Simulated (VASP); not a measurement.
# LiTi8O16 (a cell with a defect) in VASP: a series of runs, part 2 of 2

VASP 6.6.1. Earlier steps stand in the parts before.

## 3. Single point, r2SCAN

Input file POSCAR:

```
LiTi8O16
1.0
    4.5964476744     -4.5964476744      0.0000000000
   -4.5964476744     -4.5964476744      0.0000000000
    0.0000000000      4.5964476744     -5.9081091050
Ti O Li
8 16 1
Direct
    0.4819493208      0.0326708462     -0.0059448801
    0.2334360300      0.7551506605      0.4945216732
    0.0105388153      0.4640266275     -0.0059445415
    0.7595185625      0.2420065253      0.4945211654
    0.1397312108      0.1275361411      0.2572124131
    0.8665390618      0.8600116298      0.7501951845
    0.6159169865      0.6323131266      0.2572139365
    0.3820868059      0.3928218351      0.7501943382
    0.6375244198      0.9269294330      0.2425547624
    0.3949814361      0.6905664392      0.7622553883
    0.1385712957      0.4330621930      0.2570522942
    0.8808536499      0.1719455472      0.7413708722
    0.8055342226      1.0203468496      0.0009119669
    0.5518005132      0.7601294375      0.5008583876
    0.3036027035      0.5025363289      0.0000824291
    0.0557122145      0.2635446685      0.5009184745
    0.4474874458      0.2433659009      0.5008577105
    0.1949099416      1.0001828963      1.0000822420
    0.9436367501      0.7400110230      0.5009189823
    0.6938067622      0.4832017322      1.0009122877
    0.6169102196      0.3266275721      0.2570533098
    0.3589456936      0.0720624104      0.7413695181
    0.1034610380      0.8182628225      0.2425545931
    0.8657040676      0.5743279670      0.7622562346
    0.7672097173      0.7693137334      1.0359901774
```

Input file INCAR.step1:

```
PREC = Accurate
ENCUT = 520
ISMEAR = 0
SIGMA = 0.02
LREAL = Auto
LASPH = T
NELM = 80
NELECT = 194.0
NBANDS = 116
GGA = PE
ALGO = Normal
EDIFF = 1E-4
LWAVE = T
LCHARG = F
```

Input file INCAR.step2:

```
PREC = Accurate
ENCUT = 520
EDIFF = 1E-6
ISMEAR = 0
SIGMA = 0.02
LREAL = Auto
LASPH = T
NELM = 80
ALGO = Normal
ISIF = 2
LWAVE = F
LCHARG = T
METAGGA = R2SCAN
LMIXTAU = T
LELF = T
LVHAR = T
NELECT = 194.0
NBANDS = 116
ISTART = 1
```

Input file KPOINTS:

```
Automatic mesh
0
Gamma
  2 2 2
```

Potentials or basis: VASP PAW PBE potentials, release 64 (Ti_sv, O, Li_sv).

Started as:

```sh
$ cat potpaw_PBE.64/Ti_sv/POTCAR potpaw_PBE.64/O/POTCAR potpaw_PBE.64/Li_sv/POTCAR > POTCAR
$ cp INCAR.step1 INCAR
$ mpirun -np 1 vasp_std > vasp.out
$ cp INCAR.step2 INCAR
$ mpirun -np 1 vasp_std > vasp.out
```

OUTCAR:

```text
PREC = Accurate
   ENCUT = 520
   EDIFF = 1E-6
   ISMEAR = 0
   LREAL = Auto
   LASPH = T
   NELM = 80
   ISIF = 2
   METAGGA = R2SCAN
   NELECT = 194.0
   ISTART = 1

 ion  position               nearest neighbor table
   1  0.482  0.033  0.994-  22 1.84  21 1.88  18 1.90  10 2.02  13 2.08   9 2.11  25 2.54
   2  0.233  0.755  0.495-  19 1.91  22 1.93  23 1.93  11 1.93  10 2.05  14 2.05
   3  0.011  0.464  0.994-  12 1.84  11 1.88  15 1.90  24 2.02  20 2.08  23 2.11  25 2.54
   4  0.760  0.242  0.495-  16 1.91  12 1.93   9 1.93  21 1.93  24 2.05  17 2.05
   5  0.140  0.128  0.257-  17 1.88  18 1.93  16 1.97  23 1.97  11 1.99  13 2.03  25 2.68   8 2.92

   6  0.867  0.860  0.750-  24 1.90  13 1.93  14 1.93  19 1.97  18 1.98  12 2.06   7 2.92
   7  0.616  0.632  0.257-  14 1.88  15 1.93  19 1.97   9 1.97  21 1.99  20 2.03  25 2.68   6 2.92

   8  0.382  0.393  0.750-  10 1.90  20 1.93  17 1.93  16 1.97  15 1.98  22 2.06   5 2.92
   9  0.638  0.927  0.243-   4 1.93   7 1.97  25 1.98   1 2.11
  10  0.395  0.691  0.762-   8 1.90   1 2.02   2 2.05  25 2.26
  11  0.139  0.433  0.257-   3 1.88   2 1.93   5 1.99
  12  0.881  0.172  0.741-   3 1.84   4 1.93   6 2.06
  13  0.806  0.020  0.001-  25 1.80   6 1.93   5 2.03   1 2.08
  14  0.552  0.760  0.501-   7 1.88   6 1.93   2 2.05
  15  0.304  0.503  0.000-   3 1.90   7 1.93   8 1.98
  16  0.056  0.264  0.501-   4 1.91   5 1.97   8 1.97
  17  0.447  0.243  0.501-   5 1.88   8 1.93   4 2.05
  18  0.195  0.000  0.000-   1 1.90   5 1.93   6 1.98
  19  0.944  0.740  0.501-   2 1.91   7 1.97   6 1.97
  20  0.694  0.483  0.001-  25 1.80   8 1.93   7 2.03   3 2.08
  21  0.617  0.327  0.257-   1 1.88   4 1.93   7 1.99
  22  0.359  0.072  0.741-   1 1.84   2 1.93   8 2.06
  23  0.103  0.818  0.243-   2 1.93   5 1.97  25 1.98   3 2.11
  24  0.866  0.574  0.762-   6 1.90   3 2.02   4 2.05  25 2.26
  25  0.767  0.769  0.036-  13 1.80  20 1.80   9 1.98  23 1.98  24 2.26  10 2.26   3 2.54   1 2.54
                             7 2.68   5 2.68

  LATTYP: Found a body centered tetragonal cell.
 ALAT       =     6.5003586399
 C/A-ratio  =     1.8177794280

  Lattice vectors:

 A1 = (   4.5964476744,   0.0000000000,   5.9081091050)
 A2 = (  -4.5964476744,   0.0000000000,   5.9081091050)
 A3 = (   0.0000000000,  -4.5964476744,  -5.9081091050)

Analysis of symmetry for initial positions (statically):
=====================================================================
 Subroutine PRICEL returns:
 Original cell was already a primitive cell.

 Routine SETGRP: Setting up the symmetry group for a
 body centered tetragonal supercell.

 Subroutine GETGRP returns: Found  2 space group operations
 (whereof  1 operations were pure point group operations)
 out of a pool of 16 trial point group operations.

The static configuration has the point symmetry C_1 .
 The point group associated with its full space group is C_2 .

Analysis of symmetry for dynamics (positions and initial velocities):
=====================================================================
 Subroutine PRICEL returns:
 Original cell was already a primitive cell.

 Routine SETGRP: Setting up the symmetry group for a
 body centered tetragonal supercell.

 Subroutine GETGRP returns: Found  2 space group operations
 (whereof  1 operations were pure point group operations)
 out of a pool of 16 trial point group operations.

The dynamic configuration has the point symmetry C_1 .
 The point group associated with its full space group is C_2 .
[... 106 lines left out ...]
  0.500000  0.500000  0.500000      1.000000
  0.000000  0.000000  0.500000      1.000000
   k-points           NKPTS =      6   k-points in BZ     NKDIM =      6   number of bands    NBANDS=    116
   number of dos      NEDOS =    301   number of ions     NIONS =     25
   total plane-waves  NPLWV = 129024
   dimension x,y,z NGX =    48 NGY =   48 NGZ =   56
   dimension x,y,z NGXF=    96 NGYF=   96 NGZF=  112
   ions per type =               8  16   1
   NGX,Y,Z   is equivalent  to a cutoff of  12.28, 12.28, 12.44 a.u.
   NGXF,Y,Z  is equivalent  to a cutoff of  24.55, 24.55, 24.87 a.u.
 SYSTEM =  unknown system
   PREC   = accura    normal or accurate (medium, high low for compatibility)
   ISTART =      1    job   : 0-new  1-cont  2-samecut
   ICHARG =      0    charge: 1-file 2-atom 10-const
   ISPIN  =      1    spin polarized calculation?
   LNONCOLLINEAR =      F non collinear calculations
   LSORBIT =      F    spin-orbit coupling
   LASPH  =      T    aspherical Exc in radial PAW
   ENCUT  =  520.0 eV  38.22 Ry    6.18 a.u.  12.09 12.09 13.92*2*pi/ulx,y,z
   NELM   =     80;   NELMIN=  2; NELMDL=  0     # of ELM steps
   EDIFF  = 0.1E-05   stopping-criterion for ELM
   LREAL  =      T    real-space projection
   EDIFFG = 0.1E-04   stopping-criterion for IOM
   NSW    =      0    number of steps for IOM
   IBRION =     -1    ionic relax: 0-MD 1-quasi-New 2-CG
   NFREE  =      0    steps in history (QN), initial steepest desc. (CG)
   ISIF   =      2    stress and relaxation
   ISYM   =      2    0-nonsym 1-usesym 2-fastsym
   POTIM  = 0.5000    time-step for ionic-motion
   TEBEG  =    0.0;   TEEND  =   0.0 temperature during run
   PSTRESS=    0.0 pullay stress
   NELECT =     194.0000    total number of electrons
   NUPDOWN=      -1.0000    fix difference up-down
   EMIN   =  10.00;   EMAX   =-10.00  energy-range for DOS
   EFERMI =   0.00;   METHOD = LEGACY
   ISMEAR =     0;   SIGMA  =   0.02  broadening in eV -4-tet -1-fermi 0-gaus
   EFERMI_NEDOS =   21; number of points for ismear=-14 and -15
   IALGO  =     38    algorithm
   IMIX   =      4    mixing-type and parameters
     AMIX     =   0.40;   BMIX     =  1.00
     AMIX_MAG =   1.60;   BMIX_MAG =  1.00
  volume/ion in A,a.u.               =       9.99        67.39
  Fermi-wavevector in a.u.,A,eV,Ry     =   1.505108  2.844242 30.821963  2.265350
  Thomas-Fermi vector in A             =   2.616000
   LORBIT       =      0    0 simple, 1 ext, 2 COOP (PROOUT), +10 PAW based schemes
   METAGGA = R2SCAN    functional components
   LHFCALC =     F    Hartree Fock is set to
   AEXX    =    0.0000 exact exchange contribution
   IVDW    =     0    specifies the selected vdW correction
   LEPSILON=     F    determine dielectric tensor
   LRPA    =     F    only Hartree local field effects (RPA)
 non-spin polarized calculation
 Gauss-broadening in eV      SIGMA  =   0.02
  energy-cutoff  :      520.00
  volume of cell :      249.65
 maximum number of plane-waves:      6754
   NGX = 25   NGY = 25   NGZ = 27

 number of electron     193.9999999 magnetization

 Free energy of the ion-electron system (eV)
  ---------------------------------------------------
  ext. energy  EPLUGINS =         0.00000000
  ---------------------------------------------------
  free energy    TOTEN  =      -289.80778727 eV

  energy without entropy =     -289.80778727  energy(sigma->0) =     -289.80778727

 E-fermi :   4.8532     XC(G=0): -12.2275

 val. band max:        4.6629289012   @ k =   0.0000   0.0000   0.0000
 cond. band min:       7.0716946921   @ k =   0.0000   0.0000   0.0000
 fundamental gap:      2.4087657910
 Fermi energy:         4.8532003471

 k-point     1 :       0.0000    0.0000    0.0000
  band No.  band energies     occupation
      1     -54.3696      2.00000
      2     -54.3662      2.00000
      3     -54.3178      2.00000
      4     -54.3107      2.00000
      5     -54.2645      2.00000
      6     -54.2569      2.00000
[... 661 lines left out ...]
    108       8.0144      0.00000
    109       8.0700      0.00000
 [bands above 109 left out]

------------------------ aborting loop because EDIFF is reached ----------------------------------------

  FORCE on cell =-STRESS in cart. coord.  units (eV):
  Direction    XX          YY          ZZ          XY          YZ          ZX
  --------------------------------------------------------------------------------------
  -------------------------------------------------------------------------------------
  Total       -6.0714392     -0.3738425     -4.2954760      1.3781077      0.0000000      0.0000000
  in kB      -38.9653954     -2.3992535    -27.5675861      8.8444452      0.0000000      0.0000000
  external PRESSURE =     -22.9774117 kB  Pullay stress =       0.0000000 kB

 VOLUME and BASIS-vectors are now :
 -----------------------------------------------------------------------------
  energy-cutoff  :      520.00
  volume of cell :      249.65
      direct lattice vectors                 reciprocal lattice vectors
     4.596447674 -4.596447674  0.000000000     0.108779657 -0.108779657 -0.084629446
    -4.596447674 -4.596447674  0.000000000    -0.108779657 -0.108779657 -0.084629446
     0.000000000  4.596447674 -5.908109105     0.000000000  0.000000000 -0.169258892

 POSITION                                       TOTAL-FORCE (eV/Angst)
 -----------------------------------------------------------------------------------
      2.06508      2.20370     -5.87299         0.140029      0.020874      0.000876
     -2.39803     -2.27094     -2.92169         0.056650     -0.032397     -0.022838
     -2.08443      2.38781     -5.87299        -0.140029     -0.020874      0.000876
      2.37872     -2.33042     -2.92168        -0.056650      0.032397     -0.022838
      0.05605     -0.04622     -1.51964        -0.089890     -0.009385      0.048606
      0.03000     -4.48777     -4.43224        -0.055585     -0.086309      0.021031
[... 17 lines left out ...]
      1.33929     -3.11536     -4.50349         0.022156      0.037748     -0.020410
     -0.00967     -6.89712     -0.21263         0.000000      0.000000     -0.045225
 -----------------------------------------------------------------------------------
    total drift:                               -0.122862      0.180281      0.022007

  FREE ENERGIE OF THE ION-ELECTRON SYSTEM (eV)
  ---------------------------------------------------
  free  energy   TOTEN  =      -289.8077872710 eV

  energy  without entropy=     -289.8077872710  energy(sigma->0) =     -289.80778727
```

Run time: 11 min. Hardware: 1 thread of AMD EPYC 9R45 (Zen 5), shared host; peak memory 0.41 GiB.

Results:

```
Free energy   : -289.8078 eV
Largest force : 0.144 eV/Å
```

Forces in eV/Å, atoms in the order of the input:
```
Ti   0.140  0.021  0.001
Ti   0.057 -0.032 -0.023
Ti  -0.140 -0.021  0.001
Ti  -0.057  0.032 -0.023
Ti  -0.090 -0.009  0.049
Ti  -0.056 -0.086  0.021
Ti   0.090  0.009  0.049
Ti   0.056  0.086  0.021
O    0.013  0.006  0.048
O   -0.022 -0.038 -0.020
O    0.070  0.061 -0.036
O    0.101  0.094  0.044
O   -0.049 -0.037 -0.029
O   -0.067  0.056 -0.036
O    0.015 -0.038  0.016
O    0.013 -0.029 -0.013
O    0.067 -0.056 -0.036
O   -0.015  0.038  0.016
O   -0.013  0.029 -0.013
O    0.049  0.037 -0.029
O   -0.070 -0.061 -0.036
O   -0.101 -0.094  0.044
O   -0.013 -0.006  0.048
O    0.022  0.038 -0.020
Li   0.000  0.000 -0.045
```

Caveat: the k points lie up to 0.55 Å⁻¹ apart; the cell carries a net charge on a neutralising background, which shifts energy and pressure; the cell is charged against a uniform background, so pressure and absolute levels hang on convention; the cutoff is under 1.25 times the usual one of these potentials, so pressure, stress and relaxed cells hold a basis-set (Pulay) error; the PAW data sets were made with another functional, which shifts forces and pressure a little.

## 4. Single point, r2SCAN

Input file POSCAR:

```
LiTi8O16
1.0
    4.5964476744     -4.5964476744      0.0000000000
   -4.5964476744     -4.5964476744      0.0000000000
    0.0000000000      4.5964476744     -5.9081091050
Ti O Li
8 16 1
Direct
    0.4828041131      0.0284702126     -0.0102821392
    0.2262571126      0.7571418681      0.4925394823
    0.0053479727      0.4638890351     -0.0102811236
    0.7647137903      0.2380329334      0.4925388053
    0.1501561705      0.1349894581      0.2597042425
    0.8655586312      0.8582240541      0.7536602525
    0.6079818860      0.6273520619      0.2597050888
    0.3865334046      0.3980744910      0.7536600833
    0.6329154677      0.9265115435      0.2454370720
    0.3871328789      0.6907503894      0.7598866101
    0.1360807609      0.4332593859      0.2550961692
    0.8788696799      0.1707765543      0.7416494723
    0.8039195498      1.0146703444      0.0014742449
    0.5511875544      0.7572127432      0.5036288171
    0.3032622032      0.5001240113     -0.0011296338
    0.0569517797      0.2604539332      0.4990314071
    0.4508714626      0.2490534358      0.5036283093
    0.1940383427      1.0013837674      0.9988696713
    0.9405106977      0.7412139658      0.4990324227
    0.6959847162      0.4894413011      1.0014743964
    0.6174442304      0.3244738551      0.2550961692
    0.3612096901      0.0735105595      0.7416487953
    0.1109508011      0.8215626107      0.2454367335
    0.8711833389      0.5717742957      0.7598864409
    0.7884868901      0.7905919941      1.0785462636
```

Input file INCAR.step1:

```
SYSTEM = LiTi8O16
  PREC = Accurate
  ENCUT = 520
  ISMEAR = 0
  SIGMA = 0.02
  LREAL = Auto
  LASPH = .TRUE.
  NELM = 100
  NELECT = 194.0
  NBANDS = 116
  GGA = PE
  ALGO = Normal
  EDIFF = 1E-4
  LWAVE = .TRUE.
  LCHARG = .FALSE.
```

Input file INCAR.step2:

```
SYSTEM = LiTi8O16
  PREC = Accurate
  ENCUT = 520
  EDIFF = 1E-7
  ISMEAR = 0
  SIGMA = 0.02
  LREAL = Auto
  LASPH = .TRUE.
  NELM = 100
  ALGO = Normal
  ISIF = 2
  LWAVE = .FALSE.
  LCHARG = .FALSE.
  METAGGA = R2SCAN
  LMIXTAU = .TRUE.
  NELECT = 194.0
  NBANDS = 116
  ISTART = 1
```

Input file KPOINTS:

```
Automatic mesh
0
G
  2 2 2
  0 0 0
```

Potentials or basis: VASP PAW PBE potentials, release 64 (Ti_sv, O, Li_sv).

Started as:

```sh
$ cat potpaw_PBE.64/Ti_sv/POTCAR potpaw_PBE.64/O/POTCAR potpaw_PBE.64/Li_sv/POTCAR > POTCAR
$ cp INCAR.step1 INCAR
$ mpirun -np 1 vasp_std > vasp.out
$ cp INCAR.step2 INCAR
$ mpirun -np 1 vasp_std > vasp.out
```

OUTCAR:

```text
SYSTEM = LiTi8O16
   PREC = Accurate
   ENCUT = 520
   EDIFF = 1E-7
   ISMEAR = 0
   LREAL = Auto
   LASPH = .TRUE.
   NELM = 100
   ISIF = 2
   METAGGA = R2SCAN
   NELECT = 194.0
   ISTART = 1

 ion  position               nearest neighbor table
   1  0.483  0.028  0.990-  22 1.83  21 1.89  18 1.92  10 1.99  13 2.05   9 2.13  25 2.55
   2  0.226  0.757  0.493-  19 1.88  23 1.90  22 1.93  11 1.94  10 2.05  14 2.08
   3  0.005  0.464  0.990-  12 1.83  11 1.89  15 1.92  24 1.99  20 2.05  23 2.13  25 2.55
   4  0.765  0.238  0.493-  16 1.88   9 1.90  12 1.93  21 1.94  24 2.05  17 2.08
   5  0.150  0.135  0.260-  17 1.85  18 1.91  11 1.96  16 1.98  23 2.00  13 2.08  25 2.64
[... 921 lines left out ...]
  in kB      -25.2063796     -3.1071283    -15.8515685      5.6743739      0.0000000      0.0000000
  external PRESSURE =     -14.7216921 kB  Pullay stress =       0.0000000 kB

 VOLUME and BASIS-vectors are now :
 -----------------------------------------------------------------------------
  energy-cutoff  :      520.00
  volume of cell :      249.65
      direct lattice vectors                 reciprocal lattice vectors
     4.596447674 -4.596447674  0.000000000     0.108779657 -0.108779657 -0.084629446
    -4.596447674 -4.596447674  0.000000000    -0.108779657 -0.108779657 -0.084629446
     0.000000000  4.596447674 -5.908109105     0.000000000  0.000000000 -0.169258892

 POSITION                                       TOTAL-FORCE (eV/Angst)
 -----------------------------------------------------------------------------------
      2.08832      2.19914     -5.84736         0.112171      0.039719     -0.043918
     -2.44018     -2.25621     -2.90998         0.095612     -0.040454     -0.034335
     -2.10766      2.39237     -5.84737        -0.112171     -0.039719     -0.043918
      2.42086     -2.34514     -2.90997        -0.095612      0.040454     -0.034335
      0.06971     -0.11694     -1.53436        -0.070732      0.049860      0.069571
      0.03371     -4.45912     -4.45271        -0.043264     -0.110732      0.031901
[... 17 lines left out ...]
      1.37622     -3.13970     -4.48949         0.043673      0.044431      0.000071
     -0.00968     -6.89712     -0.46406         0.000000      0.000000     -0.009818
 -----------------------------------------------------------------------------------
    total drift:                               -0.291357      0.273841      0.042510

  FREE ENERGIE OF THE ION-ELECTRON SYSTEM (eV)
  ---------------------------------------------------
  free  energy   TOTEN  =      -289.8041996670 eV

  energy  without entropy=     -289.8041996670  energy(sigma->0) =     -289.80419967
```

Wall time 11 min (1 thread of AMD EPYC 9R45 (Zen 5), shared host); peak memory 0.41 GiB.

What came out:

- Free energy: -289.8042 eV
- Largest force: 0.151 eV/Å

Forces on the atoms (eV/Å):
```
Ti   0.112  0.040 -0.044
Ti   0.096 -0.040 -0.034
Ti  -0.112 -0.040 -0.044
Ti  -0.096  0.040 -0.034
Ti  -0.071  0.050  0.070
Ti  -0.043 -0.111  0.032
Ti   0.071 -0.050  0.070
Ti   0.043  0.111  0.032
O   -0.001  0.038  0.039
O   -0.044 -0.044  0.000
O    0.040  0.035 -0.030
O    0.098  0.098  0.059
O   -0.050 -0.027 -0.044
O   -0.086  0.085 -0.049
O   -0.001 -0.004  0.020
O    0.037 -0.045 -0.013
O    0.086 -0.085 -0.049
O    0.001  0.004  0.020
O   -0.037  0.045 -0.013
O    0.050  0.027 -0.044
O   -0.040 -0.035 -0.030
O   -0.098 -0.098  0.059
O    0.001 -0.038  0.039
O    0.044  0.044  0.000
Li   0.000  0.000 -0.010
```

Caveat: the k points lie up to 0.55 Å⁻¹ apart; the cell carries a net charge on a neutralising background, which shifts energy and pressure; the cell is charged against a uniform background, so pressure and absolute levels hang on convention; the cutoff is under 1.25 times the usual one of these potentials, so pressure, stress and relaxed cells hold a basis-set (Pulay) error; the PAW data sets were made with another functional, which shifts forces and pressure a little.
